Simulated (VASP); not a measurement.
# Ta2Se (P4/nmm) in VASP: single point with PBEsol

Aim: the single point of Ta2Se with PBEsol.

Program: VASP 6.6.1. These are calculated values, not measurements. Logs are shortened: lines on timing, memory, paths and dates and some standing lists are left out, and cuts for length are marked.

## (1) The cell of the first run

It takes space group P4/nmm (No. 129, tetragonal). The conventional cell has a = 3.358 Å, b = 3.358 Å, c = 9.848 Å, α = 90.00°, β = 90.00°, γ = 90.00°. Within 3.5 Å of Ta (site symmetry 4mm) lie 4 Se at 2.66 Å and 9 Ta at 2.88 to 3.36 Å. Within 3.7 Å of Ta (site symmetry 4mm) lie 13 Ta at 2.81 to 3.36 Å and 1 Se at 2.83 Å. Se (site symmetry 4mm) has 5 Ta at 2.66 to 2.83 Å and 8 Se at 3.36 to 3.59 Å within 3.6 Å.

## (2) Single point, PBEsol

POSCAR reads:

```
Ta2Se
1.0
    3.3576439810      0.0000000000      0.0000000000
    0.0000000000      3.3576439810      0.0000000000
    0.0000000000      0.0000000000      9.8479332138
Ta Se
4 2
Direct
    0.5000000000      0.0000000000      0.7585486629
    0.0000000000      0.5000000000      0.2414513371
    0.5000000000      0.0000000000      0.0761793341
    0.0000000000      0.5000000000      0.9238206659
    0.5000000000      0.0000000000      0.3636006250
    0.0000000000      0.5000000000      0.6363993750
```

INCAR.step1 reads:

```
SYSTEM = Ta2Se
ALGO     = Normal         ! electronic algorithm
EDIFF    = 1E-7           ! SCF threshold, eV
ENCUT    = 520            ! plane-wave cutoff, eV
GGA      = PS             ! functional
ISIF     = 2              ! what is computed and relaxed
ISMEAR   = 0              ! smearing method
LASPH    = .TRUE.         ! aspherical terms in the spheres
LCHARG   = .TRUE.         ! write CHGCAR
LMAXMIX  = 4              ! l up to which the mixer works
LREAL    = .FALSE.        ! projectors in reciprocal space
LWAVE    = .FALSE.        ! write WAVECAR
NBANDS   = 37             ! bands
NELM     = 100            ! most SCF steps
PREC     = Accurate       ! precision mode
SIGMA    = 0.1            ! smearing width, eV
```

KPOINTS.step1 reads:

```
k-points
0
G
  10 10 4
  0 0 0
```

INCAR.step2 reads:

```
SYSTEM = Ta2Se
ALGO     = Normal         ! electronic algorithm
EDIFF    = 1E-7           ! SCF threshold, eV
ENCUT    = 520            ! plane-wave cutoff, eV
GGA      = PS             ! functional
ICHARG   = 11             ! starting density
ISIF     = 2              ! what is computed and relaxed
ISMEAR   = -5             ! smearing method
LASPH    = .TRUE.         ! aspherical terms in the spheres
LCHARG   = .FALSE.        ! write CHGCAR
LMAXMIX  = 4              ! l up to which the mixer works
LORBIT   = 11             ! projections on sites
LREAL    = .FALSE.        ! projectors in reciprocal space
LWAVE    = .FALSE.        ! write WAVECAR
NBANDS   = 37             ! bands
NEDOS    = 1001           ! points of the DOS
NELM     = 100            ! most SCF steps
PREC     = Accurate       ! precision mode
SIGMA    = 0.1            ! smearing width, eV
```

KPOINTS.step2 reads:

```
k-points
0
G
  15 15 6
  0 0 0
```

Potentials or basis: VASP PAW PBE potentials, release 64 (Ta_pv, Se).

Command:

```
> cat potpaw_PBE.64/Ta_pv/POTCAR potpaw_PBE.64/Se/POTCAR > POTCAR
> cp INCAR.step1 INCAR
> cp KPOINTS.step1 KPOINTS
> mpirun -np 1 vasp_std > vasp.out
> cp INCAR.step2 INCAR
> cp KPOINTS.step2 KPOINTS
> mpirun -np 1 vasp_std > vasp.out
```

OUTCAR:

```text
SYSTEM = Ta2Se
   EDIFF = 1E-7
   ENCUT = 520
   GGA = PS
   ICHARG = 11
   ISIF = 2
   ISMEAR = -5
   LASPH = .TRUE.
   LORBIT = 11
   LREAL = .FALSE.
   NELM = 100
   PREC = Accurate

 ion  position               nearest neighbor table
   1  0.500  0.000  0.759-   6 2.66   6 2.66   6 2.66   6 2.66   4 2.88   4 2.88   4 2.88   4 2.88
                             3 3.13
   2  0.000  0.500  0.241-   5 2.66   5 2.66   5 2.66   5 2.66   3 2.88   3 2.88   3 2.88   3 2.88
                             4 3.13
   3  0.500  0.000  0.076-   4 2.81   4 2.81   4 2.81   4 2.81   5 2.83   2 2.88   2 2.88   2 2.88
                             2 2.88   1 3.13
   4  0.000  0.500  0.924-   3 2.81   3 2.81   3 2.81   3 2.81   6 2.83   1 2.88   1 2.88   1 2.88
                             1 2.88   2 3.13
   5  0.500  0.000  0.364-   2 2.66   2 2.66   2 2.66   2 2.66   3 2.83
   6  0.000  0.500  0.636-   1 2.66   1 2.66   1 2.66   1 2.66   4 2.83

  LATTYP: Found a simple tetragonal cell.
 ALAT       =     3.3576439810
 C/A-ratio  =     2.9329891047

  Lattice vectors:

 A1 = (   3.3576439810,   0.0000000000,   0.0000000000)
 A2 = (   0.0000000000,   3.3576439810,   0.0000000000)
 A3 = (   0.0000000000,   0.0000000000,   9.8479332138)

Analysis of symmetry for initial positions (statically):
=====================================================================
 Subroutine PRICEL returns:
 Original cell was already a primitive cell.

 Routine SETGRP: Setting up the symmetry group for a
 simple tetragonal supercell.

 Subroutine GETGRP returns: Found 16 space group operations
 (whereof  8 operations were pure point group operations)
 out of a pool of 16 trial point group operations.

The static configuration has the point symmetry D_2d.
 The point group associated with its full space group is D_4h.

Analysis of symmetry for dynamics (positions and initial velocities):
=====================================================================
 Subroutine PRICEL returns:
 Original cell was already a primitive cell.

 Routine SETGRP: Setting up the symmetry group for a
 simple tetragonal supercell.

 Subroutine GETGRP returns: Found 16 space group operations
 (whereof  8 operations were pure point group operations)
 out of a pool of 16 trial point group operations.

The dynamic configuration has the point symmetry D_2d.
 The point group associated with its full space group is D_4h.

 Subroutine INISYM returns: Found 16 space group operations
 (whereof  8 operations are pure point group operations),
 and found     1 'primitive' translations

----------------------------------------------------------------------------------------

                                     Primitive cell

  volume of cell :     111.0234

  direct lattice vectors                    reciprocal lattice vectors
     3.357643981  0.000000000  0.000000000     0.297827883  0.000000000  0.000000000
     0.000000000  3.357643981  0.000000000     0.000000000  0.297827883  0.000000000
     0.000000000  0.000000000  9.847933214     0.000000000  0.000000000  0.101544149

  length of vectors
     3.357643981  3.357643981  9.847933214     0.297827883  0.297827883  0.101544149

  position of ions in fractional coordinates (direct lattice)
     0.500000000  0.000000000  0.758548663
     0.000000000  0.500000000  0.241451337
     0.500000000  0.000000000  0.076179334
     0.000000000  0.500000000  0.923820666
     0.500000000  0.000000000  0.363600625
     0.000000000  0.500000000  0.636399375

  ion indices of the primitive-cell ions
   primitive index   ion index
                 1           1
                 2           2
                 3           3
                 4           4
                 5           5
                 6           6

----------------------------------------------------------------------------------------

 KPOINTS: k-points

Automatic generation of k-mesh.
 Grid dimensions read from file:
 generate k-points for:   15   15    6

 Generating k-lattice:

  Cartesian coordinates                     Fractional coordinates (reciprocal lattice)
     0.019855192  0.000000000  0.000000000     0.066666667  0.000000000  0.000000000
     0.000000000  0.019855192  0.000000000     0.000000000  0.066666667  0.000000000
     0.000000000  0.000000000  0.016924025     0.000000000  0.000000000  0.166666667

  Length of vectors
     0.019855192  0.019855192  0.016924025

  Shift w.r.t. Gamma in fractional coordinates (k-lattice)
     0.000000000  0.000000000  0.000000000

 TETIRR: Found   2019 inequivalent tetrahedra from     8100

 Subroutine IBZKPT returns following result:
 ===========================================

 Found    144 irreducible k-points:

 Following reciprocal coordinates:
            Coordinates               Weight
  0.000000  0.000000  0.000000      1.000000
  0.066667  0.000000  0.000000      4.000000
  0.133333  0.000000  0.000000      4.000000
  0.200000  0.000000  0.000000      4.000000
  0.266667  0.000000  0.000000      4.000000
  0.333333  0.000000  0.000000      4.000000
[... 16 lines left out ...]
  0.266667  0.200000  0.000000      8.000000
  0.333333  0.200000  0.000000      8.000000
 [... further k-points ...]
   k-points           NKPTS =    144   k-points in BZ     NKDIM =    144   number of bands    NBANDS=     37
   number of dos      NEDOS =   1001   number of ions     NIONS =      6
   total plane-waves  NPLWV =  62720
   dimension x,y,z NGX =    28 NGY =   28 NGZ =   80
   dimension x,y,z NGXF=    56 NGYF=   56 NGZF=  160
   ions per type =               4   2
   NGX,Y,Z   is equivalent  to a cutoff of  13.86, 13.86, 13.51 a.u.
   NGXF,Y,Z  is equivalent  to a cutoff of  27.73, 27.73, 27.01 a.u.
 SYSTEM =  Ta2Se
   PREC   = accura    normal or accurate (medium, high low for compatibility)
   ISTART =      0    job   : 0-new  1-cont  2-samecut
   ICHARG =     11    charge: 1-file 2-atom 10-const
   ISPIN  =      1    spin polarized calculation?
   LNONCOLLINEAR =      F non collinear calculations
   LSORBIT =      F    spin-orbit coupling
   LASPH  =      T    aspherical Exc in radial PAW
   ENCUT  =  520.0 eV  38.22 Ry    6.18 a.u.   6.24  6.24 18.31*2*pi/ulx,y,z
   NELM   =    100;   NELMIN=  2; NELMDL=  0     # of ELM steps
   EDIFF  = 0.1E-06   stopping-criterion for ELM
   LREAL  =      F    real-space projection
   EDIFFG = 0.1E-05   stopping-criterion for IOM
   NSW    =      0    number of steps for IOM
   IBRION =     -1    ionic relax: 0-MD 1-quasi-New 2-CG
   NFREE  =      0    steps in history (QN), initial steepest desc. (CG)
   ISIF   =      2    stress and relaxation
   ISYM   =      2    0-nonsym 1-usesym 2-fastsym
   POTIM  = 0.5000    time-step for ionic-motion
   TEBEG  =    0.0;   TEEND  =   0.0 temperature during run
   PSTRESS=    0.0 pullay stress
   NELECT =      56.0000    total number of electrons
   NUPDOWN=      -1.0000    fix difference up-down
   EMIN   =  10.00;   EMAX   =-10.00  energy-range for DOS
   EFERMI =   0.00;   METHOD = LEGACY
   ISMEAR =    -5;   SIGMA  =   0.10  broadening in eV -4-tet -1-fermi 0-gaus
   EFERMI_NEDOS =   21; number of points for ismear=-14 and -15
   IALGO  =     38    algorithm
   IMIX   =      4    mixing-type and parameters
     AMIX     =   0.40;   BMIX     =  1.00
     AMIX_MAG =   1.60;   BMIX_MAG =  1.00
  volume/ion in A,a.u.               =      18.50       124.87
  Fermi-wavevector in a.u.,A,eV,Ry     =   1.303165  2.462625 23.105941  1.698239
  Thomas-Fermi vector in A             =   2.434185
   LORBIT       =     11    0 simple, 1 ext, 2 COOP (PROOUT), +10 PAW based schemes
   GGA     = PS    functional components
   LHFCALC =     F    Hartree Fock is set to
   AEXX    =    0.0000 exact exchange contribution
   IVDW    =     0    specifies the selected vdW correction
   LEPSILON=     F    determine dielectric tensor
   LRPA    =     F    only Hartree local field effects (RPA)
 non-spin polarized calculation
 Fermi weights with tetrahedron method with Bloechl corrections
  energy-cutoff  :      520.00
  volume of cell :      111.02
 maximum number of plane-waves:      3020
 NGX is ok and might be reduce to    28

 number of electron      55.9999994 magnetization

 Free energy of the ion-electron system (eV)
  ---------------------------------------------------
  ext. energy  EPLUGINS =         0.00000000
  ---------------------------------------------------
  free energy    TOTEN  =       -60.78745183 eV

  energy without entropy =      -60.78745183  energy(sigma->0) =      -60.78745183

 E-fermi :   6.3853     XC(G=0): -11.9511

 val. band max:        6.4369806654   @ k =   0.2667   0.1333   0.0000
 cond. band min:       6.3686476973   @ k =   0.4000   0.1333   0.0000
 fundamental gap:     -0.0683329681
 Fermi energy:         6.3852560020

 k-point     1 :       0.0000    0.0000    0.0000
  band No.  band energies     occupation
      1     -28.5560      2.00000
      2     -28.5560      2.00000
      3     -28.5336      2.00000
      4     -28.5336      2.00000
      5     -28.4909      2.00000
      6     -28.4367      2.00000
[... 29 lines left out ...]
     36       8.8834      0.00000
     37       8.8895      0.00000

 k-point     2 :       0.0667    0.0000    0.0000
  band No.  band energies     occupation
      1     -28.5645      2.00000
      2     -28.5529      2.00000
      3     -28.5481      2.00000
      4     -28.5317      2.00000
      5     -28.4944      2.00000
      6     -28.4362      2.00000
[... 29 lines left out ...]
     36       8.9815      0.00000
     37       9.0505      0.00000
[... 838 lines left out ...]
     36       9.6885      0.00000
     37       9.7607      0.00000

 k-point    24 :       0.3333    0.2000    0.0000
  band No.  band energies     occupation
      1     -28.7127      2.00000
      2     -28.7086      2.00000
      3     -28.6201      2.00000
      4     -28.5846      2.00000
      5     -28.4737      2.00000
      6     -28.4535      2.00000
[... 29 lines left out ...]
     36       9.6449      0.00000
     37       9.6771      0.00000

 [... further k-points ...]

------------------------ aborting loop because EDIFF is reached ----------------------------------------

  FORCE on cell =-STRESS in cart. coord.  units (eV):
  Direction    XX          YY          ZZ          XY          YZ          ZX
  --------------------------------------------------------------------------------------
  -------------------------------------------------------------------------------------
  Total        0.1432287      0.1432287      0.2256266      0.0000000      0.0000000     -0.0000000
  in kB        2.0669320      2.0669320      3.2560156      0.0000000      0.0000000     -0.0000000
  external PRESSURE =       2.4632932 kB  Pullay stress =       0.0000000 kB

 VOLUME and BASIS-vectors are now :
 -----------------------------------------------------------------------------
  energy-cutoff  :      520.00
  volume of cell :      111.02
      direct lattice vectors                 reciprocal lattice vectors
     3.357643981  0.000000000  0.000000000     0.297827883  0.000000000  0.000000000
     0.000000000  3.357643981  0.000000000     0.000000000  0.297827883  0.000000000
     0.000000000  0.000000000  9.847933214     0.000000000  0.000000000  0.101544149

 POSITION                                       TOTAL-FORCE (eV/Angst)
 -----------------------------------------------------------------------------------
      1.67882      0.00000      7.47014         0.000000      0.000000      0.015652
      0.00000      1.67882      2.37780         0.000000     -0.000000     -0.015652
      1.67882      0.00000      0.75021         0.000000      0.000000      0.038930
      0.00000      1.67882      9.09772         0.000000     -0.000000     -0.038930
      1.67882      0.00000      3.58071         0.000000      0.000000      0.037962
      0.00000      1.67882      6.26722         0.000000      0.000000     -0.037962
 -----------------------------------------------------------------------------------
    total drift:                                0.000000      0.000000     -0.000000

  FREE ENERGIE OF THE ION-ELECTRON SYSTEM (eV)
  ---------------------------------------------------
  free  energy   TOTEN  =       -60.7874518258 eV

  energy  without entropy=      -60.7874518258  energy(sigma->0) =      -60.78745183

 total charge

# of ion       s       p       d       tot
------------------------------------------
    1        0.322   6.161   2.412   8.895
    2        0.322   6.161   2.412   8.895
    3        0.358   6.184   2.427   8.969
    4        0.358   6.184   2.427   8.969
    5        1.466   2.361   0.076   3.903
    6        1.466   2.361   0.076   3.903
--------------------------------------------------
tot          4.293  29.412   9.829  43.534
```

Run time: 7.9 min. Hardware: 1 thread of AMD EPYC 9R45 (Zen 5), shared host; peak memory 0.53 GiB.

Results:

| Property | Result |
| --- | --- |
| Valence electrons inside the program's atomic spheres | Ta 8.89, 8.97 (each value once); Se 3.90 |

Caveat: the PAW data sets were made with another functional, which shifts forces and pressure a little; spin-orbit coupling is left out, which moves the levels of the heavy elements.
